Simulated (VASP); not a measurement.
# TmO2 (P2_1/m) in VASP: single point with PBE+D3

Aim: the single point of TmO2 with PBE+D3.

All numbers are computed with VASP 6.6.1; they aren't measurements. Logs are shortened: lines on timing, memory, paths and dates and some standing lists are left out, and cuts for length are marked.

### 1 The structure

Symmetry: P2_1/m, No. 11, monoclinic system. The conventional cell has a = 4.148 Å, b = 3.579 Å, c = 6.066 Å, α = 90.00°, β = 107.58°, γ = 90.00°. Around Tm (site symmetry m) lie 7 O at 2.21 to 2.40 Å. O (site symmetry m) is surrounded by 4 Tm at 2.21 to 2.24 Å. Around O (site symmetry m) lie 3 Tm at 2.27 to 2.40 Å and 2 O at 2.31 Å.

The cell comes from a database or a generator and needn't be the stable form of this composition.

### 2 Single point, PBE+D3, collinear spin, antiferromagnetic start

run.py

```python
from ase.calculators.vasp import Vasp
from ase.dft.bandgap import bandgap
from ase.io import read

atoms = read('TmO2.cif')
atoms.set_initial_magnetic_moments([2.0, -2.0, 0.0, 0.0, 0.0, 0.0])
calc = Vasp(
    directory='calc',
    xc='pbe',
    pp='PBE',
    setups='recommended',
    prec='Accurate',
    encut=520,
    ediff=1e-06,
    ismear=-5,
    sigma=0.05,
    lreal=False,
    lasph=True,
    nelm=150,
    algo='Fast',
    isif=2,
    lwave=False,
    lcharg=True,
    ispin=2,
    lorbit=11,
    lmaxmix=6,
    ivdw=11,
    lelf=True,
    lvhar=True,
    kpts=[7, 8, 5],
    gamma=True,
    nbands=34,
)
atoms.calc = calc

print('energy (eV):', atoms.get_potential_energy())
print('free energy (eV):', atoms.get_potential_energy(force_consistent=True))
print('forces (eV/A):')
print(atoms.get_forces())
print('stress (eV/A^3, Voigt):', atoms.get_stress())
print('Fermi level (eV):', calc.get_fermi_level())
print('moment (muB):', atoms.get_magnetic_moment())
print('site moments (muB):', atoms.get_magnetic_moments())
gap, top, bottom = bandgap(calc)
print('band gap (eV):', gap, 'from (spin, k, band)', top, 'to', bottom)
```

TmO2.cif

```cif
data_TmO2
_cell_length_a 4.14811000
_cell_length_b 3.57948600
_cell_length_c 6.06626335
_cell_angle_alpha 90.00000000
_cell_angle_beta 107.57870339
_cell_angle_gamma 90.00000000
_space_group_name_H-M_alt 'P1'
_space_group_name_Hall 'P 1'
_space_group_IT_number 1
loop_
_space_group_symop_operation_xyz
'x,y,z'
loop_
_atom_site_label
_atom_site_type_symbol
_atom_site_symmetry_multiplicity
_atom_site_Wyckoff_symbol
_atom_site_fract_x
_atom_site_fract_y
_atom_site_fract_z
_atom_site_occupancy
Tm1 Tm 1 a 0.8302680000 0.7500000000 0.1855450000 1
Tm2 Tm 1 a 0.1697320000 0.2500000000 0.8144550000 1
O1 O 1 a 0.2669100000 0.7500000000 0.0475240000 1
O2 O 1 a 0.7330900000 0.2500000000 0.9524760000 1
O3 O 1 a 0.1840690000 0.7500000000 0.5535190000 1
O4 O 1 a 0.8159310000 0.2500000000 0.4464810000 1
```

Potentials or basis: VASP PAW PBE potentials, release 64 (Tm_3, O), 4f in core.

The run is started by

```sh
> python run.py
```

Standard output:

```text
energy (eV): -45.84770347
free energy (eV): -45.84770347
forces (eV/A):
[[-0.00402683  0.          0.29180462]
 [ 0.00402683 -0.         -0.29180462]
 [ 0.02806972 -0.          0.00888237]
 [-0.02806972  0.         -0.00888237]
 [-0.42631392  0.         -0.22365854]
 [ 0.42631392  0.          0.22365854]]
stress (eV/A^3, Voigt): [ 0.01605337  0.00638167  0.01602603 -0.          0.00486294 -0.        ]
Fermi level (eV): 0.49771819
moment (muB): -0.0
site moments (muB): [ 0.023 -0.023 -0.02   0.02   0.027 -0.027]
band gap (eV): 0.0 from (spin, k, band) (None, None, None) to (None, None, None)
```

OUTCAR:

```text
ENCUT = 520.000000
   EDIFF = 1.00e-06
   GGA = PE
   PREC = Accurate
   ISIF = 2
   ISMEAR = -5
   ISPIN = 2
   LORBIT = 11
   NELM = 150
   IVDW = 11
   LASPH = .TRUE.
   LREAL = .FALSE.
 IVDW          = 11

 ion  position               nearest neighbor table
   1  0.830  0.750  0.186-   3 2.21   3 2.23   4 2.24   4 2.24   5 2.27   6 2.40   6 2.40   2 3.47
                             2 3.47   2 3.49   2 3.49
   2  0.170  0.250  0.814-   4 2.21   4 2.23   3 2.24   3 2.24   6 2.27   5 2.40   5 2.40   1 3.47
                             1 3.47   1 3.49   1 3.49
   3  0.267  0.750  0.048-   1 2.21   1 2.23   2 2.24   2 2.24
   4  0.733  0.250  0.952-   2 2.21   2 2.23   1 2.24   1 2.24
   5  0.184  0.750  0.554-   1 2.27   2 2.40   2 2.40
   6  0.816  0.250  0.446-   2 2.27   1 2.40   1 2.40

  LATTYP: Found a simple monoclinic cell.
 ALAT       =     4.1481100000
 B/A-ratio  =     0.8629197394
 C/A-ratio  =     1.4624162209
 COS(beta)  =    -0.3020155727

  Lattice vectors:

 A1 = (   4.1481100000,   0.0000000000,   0.0000000000)
 A2 = (   0.0000000000,   3.5794860000,   0.0000000000)
 A3 = (  -1.8321060001,   0.0000000000,   5.7829869995)

Analysis of symmetry for initial positions (statically):
=====================================================================
 Subroutine PRICEL returns:
 Original cell was already a primitive cell.

 Routine SETGRP: Setting up the symmetry group for a
 simple monoclinic supercell.

 Subroutine GETGRP returns: Found  4 space group operations
 (whereof  2 operations were pure point group operations)
 out of a pool of  4 trial point group operations.

The static configuration has the point symmetry S_2 .
 The point group associated with its full space group is C_2h.

Analysis of symmetry for dynamics (positions and initial velocities):
=====================================================================
 Subroutine PRICEL returns:
 Original cell was already a primitive cell.

 Routine SETGRP: Setting up the symmetry group for a
 simple monoclinic supercell.

 Subroutine GETGRP returns: Found  4 space group operations
 (whereof  2 operations were pure point group operations)
 out of a pool of  4 trial point group operations.

The dynamic configuration has the point symmetry S_2 .
 The point group associated with its full space group is C_2h.

Analysis of structural, dynamic, and magnetic symmetry:
=====================================================================
 Subroutine PRICEL returns:
 Original cell was already a primitive cell.

 Routine SETGRP: Setting up the symmetry group for a
 simple monoclinic supercell.

 Subroutine GETGRP returns: Found  4 space group operations
 (whereof  2 operations were pure point group operations)
 out of a pool of  4 trial point group operations.

The overall configuration has the point symmetry S_2 .
 The point group associated with its full space group is C_2h.

 Subroutine INISYM returns: Found  4 space group operations
 (whereof  2 operations are pure point group operations),
 and found     1 'primitive' translations

----------------------------------------------------------------------------------------

                                     Primitive cell

  volume of cell :      85.8664

  direct lattice vectors                    reciprocal lattice vectors
     4.148110000  0.000000000  0.000000000     0.241073646  0.000000000  0.076374454
     0.000000000  3.579486000  0.000000000     0.000000000  0.279369720  0.000000000
    -1.832106000  0.000000000  5.782986999     0.000000000  0.000000000  0.172921018

  length of vectors
     4.148110000  3.579486000  6.066263350     0.252882502  0.279369720  0.172921018

  position of ions in fractional coordinates (direct lattice)
     0.830268000  0.750000000  0.185545000
     0.169732000  0.250000000  0.814455000
     0.266910000  0.750000000  0.047524000
[... 85 lines left out ...]
   NELM   =    150;   NELMIN=  2; NELMDL= -5     # of ELM steps
   EDIFF  = 0.1E-05   stopping-criterion for ELM
   LREAL  =      F    real-space projection
   EDIFFG = 0.1E-04   stopping-criterion for IOM
   NSW    =      0    number of steps for IOM
   IBRION =     -1    ionic relax: 0-MD 1-quasi-New 2-CG
   NFREE  =      0    steps in history (QN), initial steepest desc. (CG)
   ISIF   =      2    stress and relaxation
   ISYM   =      2    0-nonsym 1-usesym 2-fastsym
   POTIM  = 0.5000    time-step for ionic-motion
   TEBEG  =    0.0;   TEEND  =   0.0 temperature during run
   PSTRESS=    0.0 pullay stress
   NELECT =      42.0000    total number of electrons
   NUPDOWN=      -1.0000    fix difference up-down
   EMIN   =  10.00;   EMAX   =-10.00  energy-range for DOS
   EFERMI =   0.00;   METHOD = LEGACY
   ISMEAR =    -5;   SIGMA  =   0.05  broadening in eV -4-tet -1-fermi 0-gaus
   EFERMI_NEDOS =   21; number of points for ismear=-14 and -15
   IALGO  =     68    algorithm
   IMIX   =      4    mixing-type and parameters
     AMIX     =   0.40;   BMIX     =  1.00
     AMIX_MAG =   1.60;   BMIX_MAG =  1.00
  volume/ion in A,a.u.               =      14.31        96.58
  Fermi-wavevector in a.u.,A,eV,Ry     =   1.289883  2.437525 22.637337  1.663797
  Thomas-Fermi vector in A             =   2.421748
   LORBIT       =     11    0 simple, 1 ext, 2 COOP (PROOUT), +10 PAW based schemes
   GGA     = PE    functional components
   LHFCALC =     F    Hartree Fock is set to
   AEXX    =    0.0000 exact exchange contribution
   IVDW    =    11    specifies the selected vdW correction
   LEPSILON=     F    determine dielectric tensor
   LRPA    =     F    only Hartree local field effects (RPA)
 spin polarized calculation
 RMM-DIIS sequential band-by-band and
 Fermi weights with tetrahedron method with Bloechl corrections
  energy-cutoff  :      520.00
  volume of cell :       85.87
 maximum number of plane-waves:      2333
   NGX = 15   NGY = 13   NGZ = 23

 number of electron      42.0000009 magnetization       0.0000000

 number of electron      42.0000009 magnetization      -0.0000000

 Free energy of the ion-electron system (eV)
  ---------------------------------------------------
  ext. energy  EPLUGINS =         0.00000000
  ---------------------------------------------------
  free energy    TOTEN  =       -44.98356188 eV

  energy without entropy =      -44.98356188  energy(sigma->0) =      -44.98356188

 E-fermi :   0.4977     XC(G=0): -10.1601

 val. band max:        0.4426661673   @ k =   0.0000   0.1250   0.4000
 cond. band min:       0.4247207377   @ k =   0.2857   0.0000   0.2000
 fundamental gap:     -0.0179454296
 Fermi energy:         0.4977181857

 spin component 1

 k-point     1 :       0.0000    0.0000    0.0000
  band No.  band energies     occupation
      1     -22.2718      1.00000
      2     -21.7407      1.00000
      3     -21.6236      1.00000
      4     -21.5420      1.00000
      5     -21.4985      1.00000
      6     -21.4449      1.00000
[... 853 lines left out ...]
     32      11.3150      0.00000
     33      11.9078      0.00000

 [... further k-points ...]

 spin component 2

 k-point     1 :       0.0000    0.0000    0.0000
  band No.  band energies     occupation
      1     -22.2718      1.00000
      2     -21.7407      1.00000
      3     -21.6236      1.00000
      4     -21.5420      1.00000
      5     -21.4985      1.00000
      6     -21.4449      1.00000
[... 853 lines left out ...]
     32      11.3179      0.00000
     33      11.9392      0.00000

 [... further k-points ...]

 [bands above 33 left out]

------------------------ aborting loop because EDIFF is reached ----------------------------------------

 Edisp (eV)   -0.86414

 E8    (eV) :    -0.4820

  FORCE on cell =-STRESS in cart. coord.  units (eV):
  Direction    XX          YY          ZZ          XY          YZ          ZX
  --------------------------------------------------------------------------------------
  -------------------------------------------------------------------------------------
  Total      -1.37844    -0.54797    -1.37610     0.00000     0.00000    -0.41756
  in kB     -25.72034   -10.22456   -25.67653     0.00000     0.00000    -7.79130
  external pressure =      -20.54 kB  Pullay stress =        0.00 kB

 VOLUME and BASIS-vectors are now :
 -----------------------------------------------------------------------------
  energy-cutoff  :      520.00
  volume of cell :       85.87
      direct lattice vectors                 reciprocal lattice vectors
     4.148110000  0.000000000  0.000000000     0.241073646  0.000000000  0.076374454
     0.000000000  3.579486000  0.000000000     0.000000000  0.279369720  0.000000000
    -1.832106000  0.000000000  5.782986999     0.000000000  0.000000000  0.172921018

 POSITION                                       TOTAL-FORCE (eV/Angst)
 -----------------------------------------------------------------------------------
      3.10410      2.68461      1.07300        -0.004027      0.000000      0.291805
     -0.78810      0.89487      4.70998         0.004027     -0.000000     -0.291805
      1.02010      2.68461      0.27483         0.028070     -0.000000      0.008882
      1.29590      0.89487      5.50816        -0.028070      0.000000     -0.008882
     -0.25057      2.68461      3.20099        -0.426314      0.000000     -0.223659
      2.56657      0.89487      2.58199         0.426314      0.000000      0.223659
 -----------------------------------------------------------------------------------
    total drift:                                0.000000     -0.000000     -0.000000

  FREE ENERGIE OF THE ION-ELECTRON SYSTEM (eV)
  ---------------------------------------------------
  free  energy   TOTEN  =       -45.8477034665 eV

  energy  without entropy=      -45.8477034665  energy(sigma->0) =      -45.84770347

 total charge

# of ion       s       p       d       tot
------------------------------------------
    1        0.415   7.076   1.332   8.823
    2        0.415   7.076   1.332   8.823
    3        1.560   3.506   0.000   5.066
    4        1.560   3.506   0.000   5.066
    5        1.594   3.250   0.000   4.844
    6        1.594   3.250   0.000   4.844
--------------------------------------------------
tot          7.138  27.663   2.664  37.465

 magnetization (x)

# of ion       s       p       d       tot
------------------------------------------
    1       -0.001   0.018   0.006   0.023
    2        0.001  -0.018  -0.006  -0.023
    3       -0.000  -0.020   0.000  -0.020
    4        0.000   0.020   0.000   0.020
    5        0.001   0.026   0.000   0.027
    6       -0.001  -0.026   0.000  -0.027
--------------------------------------------------
tot          0.000   0.000   0.000   0.000
```

INCAR:

```text
ENCUT = 520.000000
SIGMA = 0.050000
EDIFF = 1.00e-06
ALGO = Fast
GGA = PE
PREC = Accurate
ISIF = 2
ISMEAR = -5
ISPIN = 2
LMAXMIX = 6
LORBIT = 11
NBANDS = 34
NELM = 150
IVDW = 11
LASPH = .TRUE.
LCHARG = .TRUE.
LELF = .TRUE.
LVHAR = .TRUE.
LWAVE = .FALSE.
LREAL = .FALSE.
MAGMOM = 1*2.0000 1*-2.0000 4*0.0000
```

Run time: 12 min. Hardware: 1 thread of Intel Xeon Platinum 8488C (Sapphire Rapids), shared host; peak memory 0.51 GiB.

Results:

```
Free energy                                           : -45.8477 eV
Pressure                                              : -2.1 GPa
Largest force                                         : 0.481 eV/Å
Band gap on the k mesh                                : none (metal or under the smearing width)
Net moment                                            : 0.00 μB per cell
Site moments                                          : Tm +0.02, -0.02; O -0.02, +0.02, +0.03, -0.03 μB
Valence electrons inside the program's atomic spheres : Tm 8.82; O 5.07, 4.84
Dispersion energy per atom                            : -0.144 eV
```

Forces in eV/Å, atoms in the order of the input:
```
Tm  -0.004  0.000  0.292
Tm   0.004  0.000 -0.292
O    0.028  0.000  0.009
O   -0.028  0.000 -0.009
O   -0.426  0.000 -0.224
O    0.426  0.000  0.224
```

Stress tensor (GPa, compression positive):
```
-2.57  0.00 -0.78
 0.00 -1.02  0.00
-0.78  0.00 -2.57
```

Levels at points of the mesh, in eV from the Fermi level:
Spin up:
```
           k point  band 18  band 19  band 20  band 21  band 22  band 23  band 24  band 25
(0.00, 0.00, 0.00)    -0.75    -0.55    -0.17     0.08     0.20     5.62     6.50     6.59
(0.00, 0.50, 0.00)    -1.25    -0.96    -0.79    -0.25     0.55     6.51     6.55     7.62
```
Spin down:
| k point | band 19 | band 20 | band 21 | band 22 | band 23 | band 24 |
| --- | --- | --- | --- | --- | --- | --- |
| (0.00, 0.00, 0.00) | -0.55 | -0.17 | 0.08 | 0.20 | 5.62 | 6.50 |
| (0.00, 0.50, 0.00) | -0.96 | -0.79 | -0.25 | 0.55 | 6.51 | 6.55 |

Caveat: the magnetic or orbital state may not be the lowest; spin-orbit coupling is left out, which moves the levels of the heavy elements; the 4f electrons are frozen in the core as for a trivalent ion, so they carry no moment and show no levels; pairwise dispersion overbinds metals, which lowers pressure and volume; tetrahedron occupations give inexact forces and stress in metals.
